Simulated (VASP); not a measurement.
# LiVO2 (P4/mmm) in VASP: further runs

LiVO2 is run at these levels: PBEsol+D4; tasks: single point.

Everything below comes from runs of VASP 6.6.1. Logs are shortened: lines on timing, memory, paths and dates and some standing lists are left out, and cuts for length are marked.

## 1. The cell of the first run

It takes space group P4/mmm (No. 123, tetragonal). The conventional cell has a = 3.030 Å, b = 3.030 Å, c = 3.918 Å, α = 90.00°, β = 90.00°, γ = 90.00°. Within 2.6 Å of Li (site symmetry 4/mmm) lie 6 O at 1.96 to 2.14 Å. Within 2.6 Å of V (site symmetry 4/mmm) lie 6 O at 1.96 to 2.14 Å. Within 2.6 Å of O (site symmetry 4/mmm) lie 2 Li at 1.96 Å and 4 V at 2.14 Å. Within 2.6 Å of O (site symmetry 4/mmm) lie 2 V at 1.96 Å and 4 Li at 2.14 Å.

## 2. Single point, PBEsol+D4, collinear spin, ferromagnetic start

File INCAR:

```
SYSTEM = LiVO2
  ALGO = Normal
  EDIFF = 1E-7
  ENCUT = 520
  GGA = PS
  ISIF = 2
  ISMEAR = 1
  ISPIN = 2
  IVDW = 13
  LASPH = .TRUE.
  LCHARG = .FALSE.
  LMAXMIX = 4
  LORBIT = 11
  LREAL = .FALSE.
  LWAVE = .FALSE.
  MAGMOM = 0 1.09 0.03 -0.03
  NBANDS = 26
  NELM = 150
  NUPDOWN = 1.3
  PREC = Accurate
  SIGMA = 0.3
```

File KPOINTS:

```
Automatic mesh
0
Gamma
  8 8 6
  0.5 0.5 0.5
```

File POSCAR:

```
LiVO2
1.0
    3.0295300000      0.0000000000      0.0000000000
    0.0000000000      3.0295300000      0.0000000000
    0.0000000000      0.0000000000      3.9180000000
Li V O
1 1 2
Direct
    0.0000000000      0.0000000000      0.0000000000
    0.5000000000      0.5000000000      0.5000000000
    0.0000000000      0.0000000000      0.5000000000
    0.5000000000      0.5000000000      0.0000000000
```

Potentials or basis: VASP PAW PBE potentials, release 64 (Li_sv, V_sv, O).

Launch:

```sh
$ cat potpaw_PBE.64/Li_sv/POTCAR potpaw_PBE.64/V_sv/POTCAR potpaw_PBE.64/O/POTCAR > POTCAR
$ mpirun -np 1 vasp_std > vasp.out
```

OUTCAR:

```text
SYSTEM = LiVO2
   EDIFF = 1E-7
   ENCUT = 520
   GGA = PS
   ISIF = 2
   ISMEAR = 1
   ISPIN = 2
   IVDW = 13
   LASPH = .TRUE.
   LORBIT = 11
   LREAL = .FALSE.
   NELM = 150
   NUPDOWN = 1.3
   PREC = Accurate

 ion  position               nearest neighbor table
   1  0.000  0.000  0.000-   3 1.96   3 1.96   4 2.14   4 2.14   4 2.14   4 2.14
   2  0.500  0.500  0.500-   4 1.96   4 1.96   3 2.14   3 2.14   3 2.14   3 2.14
   3  0.000  0.000  0.500-   1 1.96   1 1.96   2 2.14   2 2.14   2 2.14   2 2.14
   4  0.500  0.500  0.000-   2 1.96   2 1.96   1 2.14   1 2.14   1 2.14   1 2.14

  LATTYP: Found a simple tetragonal cell.
 ALAT       =     3.0295300000
 C/A-ratio  =     1.2932699132

  Lattice vectors:

 A1 = (   3.0295300000,   0.0000000000,   0.0000000000)
 A2 = (   0.0000000000,   3.0295300000,   0.0000000000)
 A3 = (   0.0000000000,   0.0000000000,   3.9180000000)

Analysis of symmetry for initial positions (statically):
=====================================================================
 Subroutine PRICEL returns:
 Original cell was already a primitive cell.

 Routine SETGRP: Setting up the symmetry group for a
 simple tetragonal supercell.

 Subroutine GETGRP returns: Found 16 space group operations
 (whereof 16 operations were pure point group operations)
 out of a pool of 16 trial point group operations.

The static configuration has the point symmetry D_4h.

Analysis of symmetry for dynamics (positions and initial velocities):
=====================================================================
 Subroutine PRICEL returns:
 Original cell was already a primitive cell.

 Routine SETGRP: Setting up the symmetry group for a
 simple tetragonal supercell.

 Subroutine GETGRP returns: Found 16 space group operations
 (whereof 16 operations were pure point group operations)
 out of a pool of 16 trial point group operations.

The dynamic configuration has the point symmetry D_4h.

Analysis of structural, dynamic, and magnetic symmetry:
=====================================================================
 Subroutine PRICEL returns:
 Original cell was already a primitive cell.

 Routine SETGRP: Setting up the symmetry group for a
 simple tetragonal supercell.

 Subroutine GETGRP returns: Found 16 space group operations
 (whereof 16 operations were pure point group operations)
 out of a pool of 16 trial point group operations.

The overall configuration has the point symmetry D_4h.

 Subroutine INISYM returns: Found 16 space group operations
 (whereof 16 operations are pure point group operations),
 and found     1 'primitive' translations

----------------------------------------------------------------------------------------

                                     Primitive cell

  volume of cell :      35.9596

  direct lattice vectors                    reciprocal lattice vectors
     3.029530000  0.000000000  0.000000000     0.330084204  0.000000000  0.000000000
     0.000000000  3.029530000  0.000000000     0.000000000  0.330084204  0.000000000
     0.000000000  0.000000000  3.918000000     0.000000000  0.000000000  0.255232261

  length of vectors
     3.029530000  3.029530000  3.918000000     0.330084204  0.330084204  0.255232261

  position of ions in fractional coordinates (direct lattice)
     0.000000000  0.000000000  0.000000000
     0.500000000  0.500000000  0.500000000
     0.000000000  0.000000000  0.500000000
     0.500000000  0.500000000  0.000000000

  ion indices of the primitive-cell ions
   primitive index   ion index
                 1           1
                 2           2
                 3           3
                 4           4

----------------------------------------------------------------------------------------

 KPOINTS: Automatic mesh

Automatic generation of k-mesh.
 Grid dimensions read from file:
 generate k-points for:    8    8    6

 Generating k-lattice:

  Cartesian coordinates                     Fractional coordinates (reciprocal lattice)
     0.041260526  0.000000000  0.000000000     0.125000000  0.000000000  0.000000000
     0.000000000  0.041260526  0.000000000     0.000000000  0.125000000  0.000000000
     0.000000000  0.000000000  0.042538710     0.000000000  0.000000000  0.166666667

  Length of vectors
     0.041260526  0.041260526  0.042538710

  Shift w.r.t. Gamma in fractional coordinates (k-lattice)
     0.500000000  0.500000000  0.500000000

 Subroutine IBZKPT returns following result:
 ===========================================

 Found     30 irreducible k-points:

 Following reciprocal coordinates:
            Coordinates               Weight
  0.062500  0.062500  0.083333      8.000000
  0.187500  0.062500  0.083333     16.000000
  0.312500  0.062500  0.083333     16.000000
  0.437500  0.062500  0.083333     16.000000
  0.187500  0.187500  0.083333      8.000000
  0.312500  0.187500  0.083333     16.000000
[... 16 lines left out ...]
  0.312500  0.062500  0.416667     16.000000
  0.437500  0.062500  0.416667     16.000000
 [... further k-points ...]
   k-points           NKPTS =     30   k-points in BZ     NKDIM =     30   number of bands    NBANDS=     26
   number of dos      NEDOS =    301   number of ions     NIONS =      4
   total plane-waves  NPLWV =  17280
   dimension x,y,z NGX =    24 NGY =   24 NGZ =   30
   dimension x,y,z NGXF=    48 NGYF=   48 NGZF=   60
   ions per type =               1   1   2
   NGX,Y,Z   is equivalent  to a cutoff of  13.17, 13.17, 12.73 a.u.
   NGXF,Y,Z  is equivalent  to a cutoff of  26.34, 26.34, 25.46 a.u.
 SYSTEM =  LiVO2
   PREC   = accura    normal or accurate (medium, high low for compatibility)
   ISTART =      0    job   : 0-new  1-cont  2-samecut
   ICHARG =      2    charge: 1-file 2-atom 10-const
   ISPIN  =      2    spin polarized calculation?
   LNONCOLLINEAR =      F non collinear calculations
   LSORBIT =      F    spin-orbit coupling
   LASPH  =      T    aspherical Exc in radial PAW
   ENCUT  =  520.0 eV  38.22 Ry    6.18 a.u.   5.63  5.63  7.28*2*pi/ulx,y,z
   NELM   =    150;   NELMIN=  2; NELMDL= -5     # of ELM steps
   EDIFF  = 0.1E-06   stopping-criterion for ELM
   LREAL  =      F    real-space projection
   EDIFFG = 0.1E-05   stopping-criterion for IOM
   NSW    =      0    number of steps for IOM
   IBRION =     -1    ionic relax: 0-MD 1-quasi-New 2-CG
   NFREE  =      0    steps in history (QN), initial steepest desc. (CG)
   ISIF   =      2    stress and relaxation
   ISYM   =      2    0-nonsym 1-usesym 2-fastsym
   POTIM  = 0.5000    time-step for ionic-motion
   TEBEG  =    0.0;   TEEND  =   0.0 temperature during run
   PSTRESS=    0.0 pullay stress
   NELECT =      28.0000    total number of electrons
   NUPDOWN=       1.3000    fix difference up-down
   EMIN   =  10.00;   EMAX   =-10.00  energy-range for DOS
   EFERMI =   0.00;   METHOD = LEGACY
   ISMEAR =     1;   SIGMA  =   0.30  broadening in eV -4-tet -1-fermi 0-gaus
   EFERMI_NEDOS =   21; number of points for ismear=-14 and -15
   IALGO  =     38    algorithm
   IMIX   =      4    mixing-type and parameters
     AMIX     =   0.40;   BMIX     =  1.00
     AMIX_MAG =   1.60;   BMIX_MAG =  1.00
  volume/ion in A,a.u.               =       8.99        60.67
  Fermi-wavevector in a.u.,A,eV,Ry     =   1.506107  2.846130 30.862893  2.268359
  Thomas-Fermi vector in A             =   2.616868
   LORBIT       =     11    0 simple, 1 ext, 2 COOP (PROOUT), +10 PAW based schemes
   GGA     = PS    functional components
   LHFCALC =     F    Hartree Fock is set to
   AEXX    =    0.0000 exact exchange contribution
   IVDW    =    13    specifies the selected vdW correction
   LEPSILON=     F    determine dielectric tensor
   LRPA    =     F    only Hartree local field effects (RPA)
 spin polarized calculation
 Methfessel and Paxton  Order N= 1 SIGMA  =   0.30
  energy-cutoff  :      520.00
  volume of cell :       35.96
 maximum number of plane-waves:       978
 NGX is ok and might be reduce to    24
   NGX = 11   NGY = 11   NGZ = 15

 number of electron      28.0000001 magnetization       1.3000004

 Free energy of the ion-electron system (eV)
  ---------------------------------------------------
  ext. energy  EPLUGINS =         0.00000000
  ---------------------------------------------------
  free energy    TOTEN  =       -30.66499834 eV

  energy without entropy =      -30.65829947  energy(sigma->0) =      -30.66276538

 E-fermi :   7.1725     XC(G=0): -11.8648

 val. band max:        7.0826667209   @ k =   0.1875   0.1875   0.4167
 cond. band min:       6.9780300272   @ k =   0.0625   0.0625   0.2500
 fundamental gap:     -0.1046366937
 Fermi energy:         6.9730693732

 spin component 1

 k-point     1 :       0.0625    0.0625    0.0833
  band No.  band energies     occupation
      1     -58.7201      1.00000
      2     -37.4383      1.00000
      3     -32.7209      1.00000
      4     -32.5720      1.00000
      5     -32.5706      1.00000
      6     -13.0885      1.00000
[... 685 lines left out ...]
     25      22.4976      0.00000
     26      24.2045      0.00000

 [... further k-points ...]

 spin component 2

 k-point     1 :       0.0625    0.0625    0.0833
  band No.  band energies     occupation
      1     -57.4708      1.00000
      2     -37.4398      1.00000
      3     -31.4768      1.00000
      4     -31.3489      1.00000
      5     -31.3473      1.00000
      6     -13.0269      1.00000
[... 685 lines left out ...]
     25      23.0275      0.00000
     26      24.6046      0.00000

 [... further k-points ...]

------------------------ aborting loop because EDIFF is reached ----------------------------------------

  DFT-D4 for vdW energy calculation

  Edisp (eV):   -0.39474

  FORCE on cell =-STRESS in cart. coord.  units (eV):
  Direction    XX          YY          ZZ          XY          YZ          ZX
  --------------------------------------------------------------------------------------
  -------------------------------------------------------------------------------------
  Total      -4.37045    -4.37045    -4.06100     0.00000    -0.00000     0.00000
  in kB    -194.72523  -194.72523  -180.93760     0.00000    -0.00000     0.00000
  external pressure =     -190.13 kB  Pullay stress =        0.00 kB

 VOLUME and BASIS-vectors are now :
 -----------------------------------------------------------------------------
  energy-cutoff  :      520.00
  volume of cell :       35.96
      direct lattice vectors                 reciprocal lattice vectors
     3.029530000  0.000000000  0.000000000     0.330084204  0.000000000  0.000000000
     0.000000000  3.029530000  0.000000000     0.000000000  0.330084204  0.000000000
     0.000000000  0.000000000  3.918000000     0.000000000  0.000000000  0.255232261

 POSITION                                       TOTAL-FORCE (eV/Angst)
 -----------------------------------------------------------------------------------
      0.00000      0.00000      0.00000         0.000000      0.000000      0.000000
      1.51476      1.51476      1.95900         0.000000      0.000000      0.000000
      0.00000      0.00000      1.95900         0.000000      0.000000      0.000000
      1.51476      1.51476      0.00000         0.000000      0.000000      0.000000
 -----------------------------------------------------------------------------------
    total drift:                                0.000000     -0.000000     -0.000000

  FREE ENERGIE OF THE ION-ELECTRON SYSTEM (eV)
  ---------------------------------------------------
  free  energy   TOTEN  =       -31.0597377252 eV

  energy  without entropy=      -31.0530388563  energy(sigma->0) =      -31.05750477

 total charge

# of ion       s       p       d       tot
------------------------------------------
    1        2.023   0.071   0.000   2.095
    2        2.207   6.211   2.959  11.376
    3        1.542   3.458   0.000   5.000
    4        1.552   3.448   0.000   5.000
--------------------------------------------------
tot          7.324  13.188   2.959  23.471

 magnetization (x)

# of ion       s       p       d       tot
------------------------------------------
    1       -0.000  -0.000   0.000  -0.000
    2        0.008   0.007   1.202   1.218
    3       -0.000   0.022   0.000   0.022
    4       -0.002  -0.033   0.000  -0.035
--------------------------------------------------
tot          0.006  -0.004   1.202   1.205
```

Run time: 67 s. Hardware: 1 thread of Oxide Virtual Turin-like, shared host; peak memory 0.15 GiB.

Results:

```yaml
Free_energy: -31.0597 eV
Net_moment: 1.30 μB per cell
Site_moments: Li -0.00; V +1.22; O +0.02, -0.04 μB
Valence_electrons_inside_the_program's_atomic_spheres: Li 2.10; V 11.38; O 5.00
Dispersion_energy_per_atom: -0.099 eV
```

Caveat: the cutoff is under 1.25 times the usual one of these potentials, so pressure, stress and relaxed cells hold a basis-set (Pulay) error; so wide a smearing shifts energies and pressures; the PAW data sets were made with another functional, which shifts forces and pressure a little; the total moment is fixed, so each spin has its own Fermi level and the state may be an excited one.

## 3. Single point, PBEsol+D4, collinear spin

File INCAR:

```
  PREC = Accurate
  ENCUT = 520
  EDIFF = 1E-7
  ISMEAR = 1
  SIGMA = 0.3
  LREAL = False
  LASPH = True
  NELM = 150
  ALGO = Normal
  ISIF = 2
  LWAVE = False
  LCHARG = False
  ISPIN = 2
  MAGMOM = 0 1.48 0.04 -0.05
  LORBIT = 11
  NUPDOWN = 1.8
  LMAXMIX = 4
  GGA = PS
  IVDW = 13
  NBANDS = 26
```

KPOINTS is that of step 2.

POSCAR is that of step 2.

Potentials or basis: VASP PAW PBE potentials, release 64 (Li_sv, V_sv, O).

Launch:

```sh
$ cat potpaw_PBE.64/Li_sv/POTCAR potpaw_PBE.64/V_sv/POTCAR potpaw_PBE.64/O/POTCAR > POTCAR
$ mpirun -np 1 vasp_std > vasp.out
```

Run time: 83 s. Hardware: 1 thread of Oxide Virtual Turin-like, shared host; peak memory 0.15 GiB.

The run converged. Its results:

```
Free energy                                           : -31.0642 eV
Net moment                                            : 1.80 μB per cell
Site moments                                          : Li -0.00; V +1.67; O +0.03, -0.05 μB
Valence electrons inside the program's atomic spheres : Li 2.10; V 11.38; O 5.01, 5.00
Dispersion energy per atom                            : -0.099 eV
```

Caveat: the cutoff is under 1.25 times the usual one of these potentials, so pressure, stress and relaxed cells hold a basis-set (Pulay) error; so wide a smearing shifts energies and pressures; the PAW data sets were made with another functional, which shifts forces and pressure a little; the total moment is fixed, so each spin has its own Fermi level and the state may be an excited one.
